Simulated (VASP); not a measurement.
# SrH12Br2O6 (P321) in VASP: further runs

Runs on SrH12Br2O6. Level: PBE. Tasks: electric field gradients.

Everything below comes from runs of VASP 6.6.1. Logs are shortened: lines on timing, memory, paths and dates and some standing lists are left out, and cuts for length are marked.

## Step 1: The cell of the first run

Symmetry: P321, No. 150, trigonal system. The conventional cell has a = 8.153 Å, b = 8.153 Å, c = 4.165 Å, α = 90.00°, β = 90.00°, γ = 120.00°. Within 3.4 Å of Sr (site symmetry 32) lie 9 O at 2.57 to 2.73 Å and 18 H at 3.21 to 3.29 Å. Within 3.1 Å of Br (site symmetry 3) lie 6 H at 2.35 to 2.36 Å. O (site symmetry 2) has 2 H at 0.98 Å within 1.3 Å. O (site symmetry 2) has 2 H at 0.99 Å within 1.3 Å. Within 1.3 Å of H (site symmetry 1) lie 1 O at 0.99 Å. Within 1.3 Å of H (site symmetry 1) lie 1 O at 0.98 Å.

## Step 2: Electric field gradients, PBE

The input, INCAR:

```
PREC = Accurate
ENCUT = 520
EDIFF = 1E-8
ISMEAR = 0
SIGMA = 0.01
LREAL = Auto
LASPH = True
NELM = 100
ALGO = Normal
ISIF = 2
LWAVE = False
LCHARG = False
GGA = PE
LEFG = True
NBANDS = 52
```

The input, KPOINTS:

```
regular mesh
0
Gamma
  3 3 5
```

The input, POSCAR:

```
SrH12Br2O6
1.0
    8.1532267414      0.0000000000      0.0000000000
   -4.0766133707      7.0609014809      0.0000000000
    0.0000000000      0.0000000000      4.1649567816
Sr Br O H
1 2 6 12
Direct
    0.0000000000      0.0000000000      0.0000000000
    0.6666666667      0.3333333333      0.4229822813
    0.3333333333      0.6666666667      0.5770177187
    0.6849822418      0.6849822418      0.0000000000
    0.0000000000      0.3150177582      0.0000000000
    0.3150177582      0.0000000000      0.0000000000
    0.2156859099      0.2156859099      0.5000000000
    0.0000000000      0.7843140901      0.5000000000
    0.7843140901      0.0000000000      0.5000000000
    0.6549252204      0.8903154411      0.4849485578
    0.1096845589      0.7646097793      0.4849485578
    0.2353902207      0.3450747796      0.4849485578
    0.8903154411      0.6549252204      0.5150514422
    0.7646097793      0.1096845589      0.5150514422
    0.3450747796      0.2353902207      0.5150514422
    0.9043616190      0.3395881561      0.0966436832
    0.6604118439      0.5647734629      0.0966436832
    0.4352265371      0.0956383810      0.0966436832
    0.3395881561      0.9043616190      0.9033563168
    0.5647734629      0.6604118439      0.9033563168
    0.0956383810      0.4352265371      0.9033563168
```

Potentials or basis: VASP PAW PBE potentials, release 64 (Sr_sv, Br, O, H).

The run is started by

```bash
$ cat potpaw_PBE.64/Sr_sv/POTCAR potpaw_PBE.64/Br/POTCAR potpaw_PBE.64/O/POTCAR potpaw_PBE.64/H/POTCAR > POTCAR
$ mpirun -np 1 vasp_std > vasp.out
```

OUTCAR:

```text
PREC = Accurate
   ENCUT = 520
   EDIFF = 1E-8
   ISMEAR = 0
   LREAL = Auto
   LASPH = True
   NELM = 100
   ISIF = 2
   GGA = PE

 ion  position               nearest neighbor table
   1  0.000  0.000  0.000-   6 2.57   5 2.57   4 2.57   9 2.73   9 2.73   7 2.73   7 2.73   8 2.73
                             8 2.73
   2  0.667  0.333  0.423-
   3  0.333  0.667  0.577-
   4  0.685  0.685  0.000-  20 0.98  17 0.98   1 2.57
   5  0.000  0.315  0.000-  16 0.98  21 0.98   1 2.57
   6  0.315  0.000  0.000-  18 0.98  19 0.98   1 2.57
   7  0.216  0.216  0.500-  15 0.99  12 0.99   1 2.73   1 2.73
   8  0.000  0.784  0.500-  11 0.99  13 0.99   1 2.73   1 2.73
   9  0.784  0.000  0.500-  14 0.99  10 0.99   1 2.73   1 2.73
  10  0.655  0.890  0.485-   9 0.99
  11  0.110  0.765  0.485-   8 0.99
  12  0.235  0.345  0.485-   7 0.99
  13  0.890  0.655  0.515-   8 0.99
  14  0.765  0.110  0.515-   9 0.99
  15  0.345  0.235  0.515-   7 0.99
  16  0.904  0.340  0.097-   5 0.98
  17  0.660  0.565  0.097-   4 0.98
  18  0.435  0.096  0.097-   6 0.98
  19  0.340  0.904  0.903-   6 0.98
  20  0.565  0.660  0.903-   4 0.98
  21  0.096  0.435  0.903-   5 0.98

  LATTYP: Found a hexagonal cell.
 ALAT       =     8.1532267414
 C/A-ratio  =     0.5108353924

  Lattice vectors:

 A1 = (   8.1532267414,   0.0000000000,   0.0000000000)
 A2 = (  -4.0766133707,   7.0609014809,   0.0000000000)
 A3 = (   0.0000000000,   0.0000000000,   4.1649567816)

Analysis of symmetry for initial positions (statically):
=====================================================================
 Subroutine PRICEL returns:
 Original cell was already a primitive cell.

 Routine SETGRP: Setting up the symmetry group for a
 hexagonal supercell.

 Subroutine GETGRP returns: Found  6 space group operations
 (whereof  6 operations were pure point group operations)
 out of a pool of 24 trial point group operations.

The static configuration has the point symmetry D_3 .

Analysis of symmetry for dynamics (positions and initial velocities):
=====================================================================
 Subroutine PRICEL returns:
[... 751 lines left out ...]
------------------------ aborting loop because EDIFF is reached ----------------------------------------

  FORCE on cell =-STRESS in cart. coord.  units (eV):
  Direction    XX          YY          ZZ          XY          YZ          ZX
  --------------------------------------------------------------------------------------
  -------------------------------------------------------------------------------------
  Total        1.9571575      1.9571575      1.5287470      0.0000000      0.0000000      0.0000000
  in kB       13.0778451     13.0778451     10.2151798      0.0000000      0.0000000      0.0000000
  external PRESSURE =      12.1236233 kB  Pullay stress =       0.0000000 kB

 VOLUME and BASIS-vectors are now :
 -----------------------------------------------------------------------------
  energy-cutoff  :      520.00
  volume of cell :      239.77
      direct lattice vectors                 reciprocal lattice vectors
     8.153226741  0.000000000  0.000000000     0.122650827  0.070812488  0.000000000
    -4.076613371  7.060901481  0.000000000     0.000000000  0.141624976  0.000000000
     0.000000000  0.000000000  4.164956782     0.000000000  0.000000000  0.240098530

 POSITION                                       TOTAL-FORCE (eV/Angst)
 -----------------------------------------------------------------------------------
      0.00000      0.00000      0.00000        -0.000000     -0.000000     -0.000000
      4.07661      2.35363      1.76170        -0.000000     -0.000000     -0.015813
     -0.00000      4.70727      2.40325        -0.000000     -0.000000      0.015813
      2.79241      4.83659      0.00000         0.017117      0.029647     -0.000000
     -1.28421      2.22431      0.00000         0.017117     -0.029647     -0.000000
      2.56841      0.00000      0.00000        -0.034234     -0.000000     -0.000000
[... 13 lines left out ...]
      1.91248      4.66310      3.76244        -0.080286      0.016458     -0.046212
     -0.99449      3.07309      3.76244         0.054396      0.061300     -0.046212
 -----------------------------------------------------------------------------------
    total drift:                               -0.000000     -0.000001     -0.000000

  FREE ENERGIE OF THE ION-ELECTRON SYSTEM (eV)
  ---------------------------------------------------
  free  energy   TOTEN  =      -100.4661505718 eV

  energy  without entropy=     -100.4661505718  energy(sigma->0) =     -100.46615057

 Electric field gradients (V/A^2)
---------------------------------------------------------------------
 ion       V_xx      V_yy      V_zz      V_xy      V_xz      V_yz
---------------------------------------------------------------------
   1      -2.821    -2.820     5.641     0.000    -0.000     0.000
   2      31.389    31.389   -62.778    -0.000     0.000    -0.000
   3      31.389    31.389   -62.778    -0.000     0.000    -0.000
   4      47.022    29.418   -76.440   -15.245   104.429   -60.292
   5      47.022    29.419   -76.441    15.246  -104.429   -60.292
   6      20.616    55.825   -76.441     0.001    -0.000   120.585
[... 13 lines left out ...]
  20      25.248   -14.735   -10.513     8.200    21.365     2.375
  21     -11.839    22.352   -10.513    13.213    -8.626   -19.690
---------------------------------------------------------------------

 Electric field gradients after diagonalization (V/A^2)
 (convention: |V_zz| > |V_xx| > |V_yy|)
----------------------------------------------------------------------
 ion       V_xx      V_yy      V_zz     asymmetry (V_yy - V_xx)/ V_zz
----------------------------------------------------------------------
   1      -2.821    -2.820     5.641       0.000
   2      31.389    31.389   -62.778       0.000
   3      31.389    31.389   -62.778       0.000
   4     127.220    20.616  -147.837       0.721
   5     127.221    20.616  -147.837       0.721
   6     127.221    20.616  -147.837       0.721
[... 13 lines left out ...]
  20     -20.851   -15.762    36.613       0.139
  21     -20.851   -15.762    36.613       0.139
----------------------------------------------------------------------

           NMR quadrupolar parameters

 Cq : quadrupolar parameter    Cq=e*Q*V_zz/h
 eta: asymmetry parameters     (V_yy - V_xx)/ V_zz
 Q  : nuclear electric quadrupole moment in mb (millibarn)
----------------------------------------------------------------------
 ion       Cq(MHz)       eta       Q (mb)
----------------------------------------------------------------------
   1       0.014       0.000       1.000
   2      -0.152       0.000       1.000
   3      -0.152       0.000       1.000
   4      -0.357       0.721       1.000
   5      -0.357       0.721       1.000
   6      -0.357       0.721       1.000
[... 13 lines left out ...]
  20       0.089       0.139       1.000
  21       0.089       0.139       1.000
----------------------------------------------------------------------
```

OSZICAR:

```text
N       E                     dE             d eps       ncg     rms          rms(c)
DAV:   1     0.441325411690E+03    0.44133E+03   -0.35090E+04  1144   0.124E+03
DAV:   2    -0.673502546939E+02   -0.50868E+03   -0.49458E+03  1376   0.279E+02
DAV:   3    -0.108903212880E+03   -0.41553E+02   -0.41357E+02  1488   0.829E+01
DAV:   4    -0.109773948750E+03   -0.87074E+00   -0.86907E+00  1824   0.104E+01
DAV:   5    -0.109787784213E+03   -0.13835E-01   -0.13832E-01  1556   0.112E+00    0.220E+01
DAV:   6    -0.100611207812E+03    0.91766E+01   -0.34638E+01  1324   0.239E+01    0.137E+01
DAV:   7    -0.100546079404E+03    0.65128E-01   -0.14815E+00  1480   0.499E+00    0.760E+00
DAV:   8    -0.100466814870E+03    0.79265E-01   -0.28661E-01  1504   0.268E+00    0.956E-01
DAV:   9    -0.100460954752E+03    0.58601E-02   -0.44267E-02  1560   0.981E-01    0.471E-01
DAV:  10    -0.100465497418E+03   -0.45427E-02   -0.10793E-02  1456   0.426E-01    0.161E-01
DAV:  11    -0.100465969648E+03   -0.47223E-03   -0.12099E-03  1624   0.149E-01    0.830E-02
DAV:  12    -0.100466124654E+03   -0.15501E-03   -0.39006E-04  1360   0.785E-02    0.175E-02
DAV:  13    -0.100466142858E+03   -0.18204E-04   -0.25395E-05  1616   0.199E-02    0.916E-03
DAV:  14    -0.100466150134E+03   -0.72762E-05   -0.94222E-06  1296   0.137E-02    0.219E-03
DAV:  15    -0.100466150486E+03   -0.35151E-06   -0.42845E-07  1704   0.269E-03    0.122E-03
DAV:  16    -0.100466150576E+03   -0.89813E-07   -0.10270E-07  1328   0.145E-03    0.376E-04
DAV:  17    -0.100466150572E+03    0.38108E-08   -0.16649E-08  1152   0.600E-04
   1 F= -.10046615E+03 E0= -.10046615E+03  d E =-.968426E-72
```

stdout:

```text
POSCAR found type information on POSCAR SrBrO H
 POSCAR found :  4 types and      21 ions
 scaLAPACK will be used
 LDA part: xc-table for (Slater+PW92), standard interpolation
 POSCAR, INCAR and KPOINTS ok, starting setup
 FFT: planning ... GRIDC
 FFT: planning ... GRID_SOFT
 FFT: planning ... GRID
 WAVECAR not read
 entering main loop
ion   1

ion   2

ion   3

ion   4
     0.0000293     4.3255135    15.8759190    17.2874156   -27.4978983    -2.4973364
     0.0000403     4.3255135    15.8759189    17.2874155   -27.4978981    -2.4973364
     0.0000555     4.3255134    15.8759187    17.2874153   -27.4978977    -2.4973363
     0.0000765     4.3255133    15.8759182    17.2874148   -27.4978970    -2.4973363
[... 115 lines left out ...]
     0.0000116    -2.7238178     1.7714007    -2.0831932    -6.6718507     7.7934720
     0.0000158    -2.7238178     1.7714007    -2.0831932    -6.6718507     7.7934719
     0.0000215    -2.7238178     1.7714007    -2.0831932    -6.6718507     7.7934719
     0.0000293    -2.7238178     1.7714007    -2.0831932    -6.6718506     7.7934719

ion  17
     0.0000116
```

It took 3.1 min on 1 thread of Intel Xeon Platinum 8488C (Sapphire Rapids), shared host; peak memory 0.4 GiB.

Results:

```yaml
Free_energy: -100.4662 eV
Pressure: 1.2 GPa
Largest_force: 0.094 eV/Å
Band_gap_on_the_k_mesh: 4.31 eV
Largest_electric_field_gradient_by_atom: Sr +5.6; Br -62.8; O -147.8, -133.3 (each value once); H +35.6, +36.6 (each value once) V/Å²
```

Forces in eV/Å, atoms in the order of the input:
```
Sr   0.000  0.000  0.000
Br   0.000  0.000 -0.016
Br   0.000  0.000  0.016
O    0.017  0.030  0.000
O    0.017 -0.030  0.000
O   -0.034  0.000  0.000
O   -0.021 -0.036  0.000
O   -0.021  0.036  0.000
O    0.042  0.000  0.000
H   -0.025 -0.087 -0.007
H    0.088  0.022 -0.007
H   -0.063  0.065 -0.007
H   -0.063 -0.065  0.007
H   -0.025  0.087  0.007
H    0.088 -0.022  0.007
H   -0.080 -0.016  0.046
H    0.054 -0.061  0.046
H    0.026  0.078  0.046
H    0.026 -0.078 -0.046
H   -0.080  0.016 -0.046
H    0.054  0.061 -0.046
```

Levels at points of the mesh, in eV from the valence-band top:
```csv
k point,band 33,band 34,band 35,band 36,band 37,band 38,band 39,band 40
"(0.00, 0.00, 0.00)",-0.62,-0.62,-0.13,0.00,4.31,6.74,6.74,7.23
```

Electric field gradients, principal values (V/Å²):
```tsv
atom	least	middle	greatest (by size)
1 Sr	-2.820	-2.821	5.641
2 Br	31.389	31.389	-62.778
3 Br	31.389	31.389	-62.778
4 O	20.616	127.220	-147.837
5 O	20.616	127.221	-147.837
6 O	20.616	127.221	-147.837
7 O	14.395	118.927	-133.321
8 O	14.396	118.927	-133.323
9 O	14.396	118.927	-133.323
10 H	-15.822	-19.744	35.566
11 H	-15.824	-19.744	35.568
12 H	-15.823	-19.745	35.568
13 H	-15.822	-19.744	35.566
14 H	-15.824	-19.744	35.568
15 H	-15.823	-19.745	35.568
16 H	-15.763	-20.851	36.614
17 H	-15.762	-20.851	36.613
18 H	-15.762	-20.851	36.613
19 H	-15.763	-20.851	36.614
20 H	-15.762	-20.851	36.613
21 H	-15.762	-20.851	36.613
```

Caveat: without QUAD_EFG the Cq values of the log hold for a quadrupole moment of 1 mb, not for the nuclei.

(Part 1 of 2 ends here.)
